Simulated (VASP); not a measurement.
# Sr2NiWO6 with r2SCAN: from relaxation to properties, part 3 of 7

Wanted: the relaxed cell of Sr2NiWO6 and its properties. The start is a cell from a database of measured crystal structures.

VASP 6.6.1, plane waves and PAW; the level of theory is named at each step.

Still holding for the runs below: The cell holds one magnetic atom, so no antiferromagnetic order fits into it. Experiment finds antiferromagnetic order in this phase (below 56 K, arxiv:2303.14370), so this ferromagnetic run describes another state. The valence top and the conduction bottom belong to opposite spins.

So far, gap on the k-mesh (eV): step 3 (relaxing cell and atoms (r2SCAN)) 2.18.

## (4) Single point with fields (r2SCAN)

Level of this step: r2SCAN, spin-polarised from a ferromagnetic start (one magnetic atom a cell); plane waves and PAW (Sr_sv, Ni, W, O) (VASP).

A single point on the relaxed cell gives a clean self-consistent state, with density, ELF and potential written out.

File INCAR:

```
SYSTEM = Sr2NiWO6
PREC = Accurate
ENCUT = 520
EDIFF = 1E-06
NELM = 100
ISMEAR = 0
SIGMA = 0.05
LREAL = .FALSE.
ALGO = Normal
METAGGA = R2SCAN
LASPH = .TRUE.
NBANDS = 52
ISPIN = 2
MAGMOM = 0 0 1 0 0 0 0 0 0 0
LMAXMIX = 4
LORBIT = 11
LWAVE = .FALSE.
LCHARG = .TRUE.
ISIF = 2
LELF = .TRUE.
LVHAR = .TRUE.
```

File POSCAR:

```
Sr2NiWO6
1.0
   -2.7750362826      2.7750388521      3.9742880162
    2.7750362826     -2.7750388521      3.9742880162
    2.7750388521      2.7750362826     -3.9742880162
Sr Ni W O
2 1 1 6
Direct
    0.7500000000      0.2500000000      0.5000000000
    0.2500000000      0.7500000000      0.5000000000
    0.0000000000      0.0000000000      0.0000000000
    0.5000000000      0.5000000000      0.0000000000
    0.2241369928      0.2914338586      0.5155708514
    0.2914338586      0.7758630072      0.0672968658
    0.7758630072      0.7085661414      0.4844291486
    0.7085661414      0.2241369928      0.9327031342
    0.2580131857      0.2580131857      0.0000000000
    0.7419868143      0.7419868143      0.0000000000
```

File KPOINTS:

```
Automatic mesh
0
Gamma
6 6 6
0 0 0
```

Potentials, in the order of the species: Sr_sv, Ni, W and O (PBE family, release 64).

The run is started by

```console
$ mpirun -np 8 vasp_std
```

The program printed:

```text
[banner, memory and clock lines left out]
running    8 mpi-ranks, on    1 nodes
 distrk:  each k-point on    8 cores,    1 groups
 distr:  one band on    1 cores,    8 groups

 POSCAR found type information on POSCAR SrNiW O
 POSCAR found :  4 types and      10 ions
 [... a notice as in an earlier step ...]

 [... a notice as in an earlier step ...]

 LDA part: xc-table for (None), standard interpolation
|                                                                             |
|           W    W    AA    RRRRR   N    N  II  N    N   GGGG   !!!           |
|           W    W   A  A   R    R  NN   N  II  NN   N  G    G  !!!           |
|           W    W  A    A  R    R  N N  N  II  N N  N  G       !!!           |
|           W WW W  AAAAAA  RRRRR   N  N N  II  N  N N  G  GGG   !            |
|           WW  WW  A    A  R   R   N   NN  II  N   NN  G    G                |
|           W    W  A    A  R    R  N    N  II  N    N   GGGG   !!!           |
|                                                                             |
|     The number of bands has been changed from the values supplied in        |
|     The orbitals not found in the WAVECAR file will be initialized with     |
|     random numbers, which is usually adequate. For correlated               |
|     calculations, however, you should redo the groundstate calculation.     |
|     I found NBANDS = 52. Now, NBANDS = 56.                                  |
|                                                                             |

 POSCAR, INCAR and KPOINTS ok, starting setup
 FFT: planning ... GRIDC
 FFT: planning ... GRID_SOFT
 FFT: planning ... GRID
 WAVECAR not read
 entering main loop
       N       E                     dE             d eps       ncg     rms          rms(c)
DAV:   1     0.548281817972E+03    0.54828E+03   -0.34907E+04  8064   0.134E+03
DAV:   2    -0.114151007294E+03   -0.66243E+03   -0.61181E+03  8712   0.376E+02
DAV:   3    -0.186560594582E+03   -0.72410E+02   -0.69815E+02 10200   0.129E+02
DAV:   4    -0.190312108166E+03   -0.37515E+01   -0.37026E+01 12840   0.239E+01
DAV:   5    -0.190410321923E+03   -0.98214E-01   -0.98078E-01 10952   0.351E+00    0.611E+01
DAV:   6    -0.156254884360E+03    0.34155E+02   -0.86164E+01 11272   0.598E+01    0.341E+01
DAV:   7    -0.155090210233E+03    0.11647E+01   -0.15950E+01  9992   0.652E+01    0.205E+01
DAV:   8    -0.155603315348E+03   -0.51311E+00   -0.34173E+00 11608   0.101E+01    0.131E+01
DAV:   9    -0.155614035885E+03   -0.10721E-01   -0.32201E-01 11688   0.522E+00    0.286E+00
DAV:  10    -0.155621744295E+03   -0.77084E-02   -0.90048E-02 11464   0.280E+00    0.100E+00
DAV:  11    -0.155623289299E+03   -0.15450E-02   -0.12174E-02 11904   0.125E+00    0.573E-01
DAV:  12    -0.155623434656E+03   -0.14536E-03   -0.26924E-03 10032   0.321E-01    0.285E-01
DAV:  13    -0.155623585680E+03   -0.15102E-03   -0.48319E-04 11008   0.211E-01    0.914E-02
DAV:  14    -0.155623602790E+03   -0.17110E-04   -0.98428E-05 10800   0.510E-02    0.403E-02
DAV:  15    -0.155623605883E+03   -0.30923E-05   -0.49060E-06 10080   0.212E-02    0.999E-03
DAV:  16    -0.155623604916E+03    0.96669E-06   -0.34660E-06  9344   0.224E-02
   1 F= -.15562360E+03 E0= -.15562360E+03  d E =-.136560E-23  mag=     2.0000
```

Run time: 5.1 min. Hardware: 8 MPI ranks of Intel Xeon Platinum 8259CL at 2.50GHz (Skylake/Cascade Lake), shared host; peak memory 1.9 GiB; 40 min of CPU time.

From OUTCAR (step 4):

```text
  LATTYP: Found a body centered tetragonal cell.
 ALAT       =     5.5500751347
 C/A-ratio  =     1.4321564735

The static configuration has the point symmetry C_4h.

 Found     36 irreducible k-points:

   k-points           NKPTS =     36   k-points in BZ     NKDIM =     36   number of bands    NBANDS=     56

   ENCUT  =  520.0 eV  38.22 Ry    6.18 a.u.  10.39 10.39 10.39*2*pi/ulx,y,z

   NELECT =      72.0000    total number of electrons

 E-fermi :   4.0841

 spin component 1
 k-point     1 :       0.0000    0.0000    0.0000
  band No.  band energies     occupation
    ...
     33       2.2841      1.00000
     34       2.2841      1.00000
     35       2.6729      1.00000
     36       2.7728      1.00000
     37       2.7729      1.00000
     38       6.5374      0.00000
     39       6.5374      0.00000
     40       6.6471      0.00000
     41       8.9153      0.00000
     42       9.3605      0.00000
    ...

 k-point     2 :       0.1667    0.0000   -0.0000
  band No.  band energies     occupation
    ...
     33       2.4223      1.00000
     34       2.6208      1.00000
     35       2.6693      1.00000
     36       2.8711      1.00000
     37       2.9552      1.00000
     38       6.5534      0.00000
     39       6.5836      0.00000
     40       6.6758      0.00000
     41       9.2371      0.00000
     42       9.7181      0.00000
    ...

 k-point     3 :       0.3333    0.0000   -0.0000
  band No.  band energies     occupation
    ...
     33       2.4346      1.00000
     34       2.4893      1.00000
     35       2.5284      1.00000
     36       3.4671      1.00000
     37       3.4846      1.00000
     38       6.5447      0.00000
     39       6.6184      0.00000
     40       6.7376      0.00000
     41      10.0560      0.00000
     42      10.4796      0.00000
    ...

 k-point     4 :       0.5000    0.0000    0.0000
  band No.  band energies     occupation
    ...
     33       2.4012      1.00000
     34       2.5086      1.00000
     35       2.5977      1.00000
     36       3.6953      1.00000
     37       3.7422      1.00000
     38       6.5226      0.00000
     39       6.6176      0.00000
     40       6.7662      0.00000
     41      10.8751      0.00000
     42      10.8842      0.00000
    ...

  Total       -0.0163012     -0.0163012     -0.0728171     -0.0000037      0.0000000      0.0000000
  in kB       -0.2133406     -0.2133406     -0.9529865     -0.0000488      0.0000000      0.0000000
  external PRESSURE =      -0.4598892 kB  Pullay stress =       0.0000000 kB

 POSITION                                       TOTAL-FORCE (eV/Angst)
 -----------------------------------------------------------------------------------
      0.00000      2.77504      1.98714         0.000000      0.000000      0.000000
      2.77504     -0.00000      1.98714         0.000000      0.000000      0.000000
      0.00000      0.00000      0.00000         0.000000      0.000000      0.000000
      0.00000      0.00000      3.97429         0.000000      0.000000      0.000000
      1.61748      1.24398      0.00000         0.003411      0.001562     -0.000000
      1.53106     -1.15756      3.97429        -0.001562      0.003411     -0.000000
      1.15756      1.53106      3.97429        -0.003411     -0.001562      0.000000
      1.24398      3.93259      0.00000         0.001562     -0.003411     -0.000000
      0.00000      0.00000      2.05084         0.000000      0.000000      0.000417
      0.00000      0.00000      5.89774         0.000000      0.000000     -0.000417
 -----------------------------------------------------------------------------------
    total drift:                                0.000000      0.000000      0.000000

  FREE ENERGIE OF THE ION-ELECTRON SYSTEM (eV)
  ---------------------------------------------------
  free  energy   TOTEN  =      -155.6236049159 eV

  energy  without entropy=     -155.6236049159  energy(sigma->0) =     -155.62360492

 total charge
# of ion       s       p       d       tot
------------------------------------------
    1        1.997   5.882   0.185   8.065
    2        1.997   5.882   0.185   8.065
    3        0.333   0.452   8.135   8.919
    4        0.720   1.165   4.111   5.997
    5        1.566   3.515   0.000   5.081
    6        1.566   3.515   0.000   5.081
    7        1.566   3.515   0.000   5.081
    8        1.566   3.515   0.000   5.081
    9        1.565   3.509   0.000   5.074
   10        1.565   3.509   0.000   5.074
--------------------------------------------------
tot         14.442  34.459  12.617  61.518

[... 4 parts as in an earlier step ...]

[... 11 further parts left out ...]
```

With spin, VASP writes an ELF for each channel.

This step gave:

| Item | Value |
| --- | --- |
| electronic steps | 16 |
| bands | 56 |
| free energy (TOTEN) | -155.6236 eV |
| Fermi energy | 4.084 eV |
| pressure | -0.04599 GPa |
| least direct gap on the k-mesh | 2.318 eV |

Valence electrons inside each PAW sphere by angular momentum. Sphere charges, by row:

```
atom  s (e)  p (e)  d (e)  tot (e)
 Sr1  1.997  5.882  0.185    8.065
 Sr2  1.997  5.882  0.185    8.065
 Ni3  0.333  0.452  8.135    8.919
  W4   0.72  1.165  4.111    5.997
  O5  1.566  3.515      0    5.081
  O6  1.566  3.515      0    5.081
  O7  1.566  3.515      0    5.081
  O8  1.566  3.515      0    5.081
  O9  1.565  3.509      0    5.074
 O10  1.565  3.509      0    5.074
```

Spin density in the ac plane of the conventional cell at fractional y = 0.000, with atoms of Sr and Ni and W and O within 0.2 Å of it.

Ten even steps from '_' (0.0 e/Å³) to '@' (2.7 e/Å³), each cell a mean:
```
%%::________________________++
--__________________________..
______________________________
______________________________
______________________________
______________________________
______________________________
______________________________
______________________________
______________________________
______________________________
______________________________
______________________________
______________________________
______________________________
______________________________
______________________________
______________________________
______________________________
++__________________________--
@@--______________________..##
```
Columns run along a (5.6 Å), rows up along c (7.9 Å), edges of the conventional cell, whose origin can differ from the input's. Atoms in or near the plane, at fractional coordinates: Sr at (0.50, 0.75), Sr at (0.50, 0.25), Ni at (0.00, 0.00), W at (0.00, 0.50), O at (0.00, 0.26), O at (0.00, 0.74).

Valence density in the ac plane of the conventional cell at fractional y = 0.000, with atoms of Sr and Ni and W and O within 0.2 Å of it. It is the smooth field of the valence electrons, not physical close to the nuclei.

Values in e/Å³, 21 rows by 15 columns, each cell a mean:
```
 9  4  1  0  0  0  0  0  0  0  0  0  0  2  7
 2  1  0  0  0  0  0  0  0  0  0  0  0  1  2
 0  0  0  0  0  0  0  1  1  0  0  0  0  0  0
 2  1  0  0  0  1  2  2  2  1  0  0  0  1  1
 6  3  1  0  0  1  3  3  3  2  1  0  0  1  5
 7  3  1  0  0  1  3  3  3  2  1  0  0  2  6
 3  2  0  0  0  1  2  2  2  1  0  0  0  1  3
 1  1  0  0  0  0  0  1  1  0  0  0  0  0  1
 1  0  0  0  0  0  0  0  0  0  0  0  0  0  1
 1  0  0  0  0  0  0  0  0  0  0  0  0  0  1
 1  1  0  0  0  0  0  0  0  0  0  0  0  0  1
 1  0  0  0  0  0  0  0  0  0  0  0  0  0  1
 1  0  0  0  0  0  0  0  0  0  0  0  0  0  1
 1  1  0  0  0  0  1  1  1  1  0  0  0  1  1
 5  2  1  0  0  1  2  3  3  1  0  0  0  1  4
 7  3  1  0  0  1  3  3  3  2  1  0  0  2  6
 4  2  0  0  0  1  2  3  3  1  0  0  0  1  3
 1  1  0  0  0  0  1  2  1  1  0  0  0  0  1
 1  0  0  0  0  0  0  0  0  0  0  0  0  0  1
 4  2  0  0  0  0  0  0  0  0  0  0  0  1  4
11  5  1  0  0  0  0  0  0  0  0  0  0  2  9
```
Columns run along a (5.6 Å), rows up along c (7.9 Å), edges of the conventional cell, whose origin can differ from the input's. Atoms in or near the plane, at fractional coordinates: Sr at (0.50, 0.75), Sr at (0.50, 0.25), Ni at (0.00, 0.00), W at (0.00, 0.50), O at (0.00, 0.26), O at (0.00, 0.74).

Electrostatic potential energy in the ac plane of the conventional cell at fractional y = 0.000, with atoms of Sr and Ni and W and O within 0.2 Å of it. With pseudopotentials it is smooth inside the atoms' cores, unlike the true potential.

Values in eV, 21 rows by 15 columns, each cell a mean:
```
-52 -40  -9   1   4   3   3   2   3   3   4   3  -3 -25 -50
-30 -15  -2   2   3   2   0  -2  -1   1   2   3   0  -8 -25
 -4  -1   2   3   1  -3  -7 -10  -9  -5  -1   2   2   1  -3
-12  -2   3   2  -2  -9 -15 -19 -17 -12  -5   1   3   2  -8
-48 -24   1   2  -4 -13 -21 -28 -25 -16  -8   0   3  -8 -43
-49 -31   0   2  -4 -13 -21 -28 -25 -16  -8   0   2 -12 -48
-33 -11   1   2  -2  -9 -16 -20 -18 -12  -5   0   2  -3 -25
-11  -7  -2   1   0  -3  -8 -10  -9  -6  -1   1  -1  -5 -10
-24 -19 -10  -2   1   1  -1  -2  -2   0   2   0  -6 -15 -22
-35 -28 -16  -4   2   3   3   2   2   3   3  -1 -11 -23 -33
-37 -31 -18  -5   2   3   3   3   3   4   3  -1 -12 -26 -35
-31 -25 -14  -3   2   2   2   1   1   2   2   0  -9 -20 -29
-18 -14  -6   0   1  -1  -4  -5  -5  -2   1   1  -3 -10 -16
-13  -5   0   1  -1  -6 -11 -14 -13  -9  -3   1   1  -2 -10
-47 -22   1   2  -3 -11 -19 -24 -22 -15  -7   0   2  -7 -40
-48 -32   0   2  -5 -13 -22 -29 -26 -17  -8   0   2 -13 -49
-37 -13   2   2  -3 -11 -19 -24 -22 -15  -7   0   3  -3 -29
 -3   1   3   2  -1  -6 -12 -15 -13  -9  -3   1   3   2  -1
-11  -5   0   2   2  -1  -4  -6  -5  -2   1   3   2  -2  -9
-45 -26  -5   2   3   3   1   1   1   2   3   3  -1 -15 -39
-52 -45 -12   1   4   4   3   3   3   4   4   3  -4 -30 -52
```
Columns run along a (5.6 Å; values clipped at the 3rd and 97th percentile), rows up along c (7.9 Å), edges of the conventional cell, whose origin can differ from the input's. Atoms in or near the plane, at fractional coordinates: Sr at (0.50, 0.75), Sr at (0.50, 0.25), Ni at (0.00, 0.00), W at (0.00, 0.50), O at (0.00, 0.26), O at (0.00, 0.74).

In this run the pressure is -0.05 GPa, small enough to go on.

(Part 3 of 7 ends here.)

[Lines on the potential files, build, host, timing and source positions are cut from VASP's logs without a mark.]

[Logs are printed without paths, hosts, clocks, repeated set-up lines and the standing remarks that a program may print on its own settings, such as how far it seeks lower states.]

[Hosts, paths, dates, database ids (printed as entryN), source tags and the programs' standing remarks are cut or masked in the printed files.]

[A measured line is paired with the nearest computed mode of its activity, which favours agreement.]

[In band tables of VASP the shares of atoms and orbitals are scaled to a sum of 1 inside the atoms' spheres.]
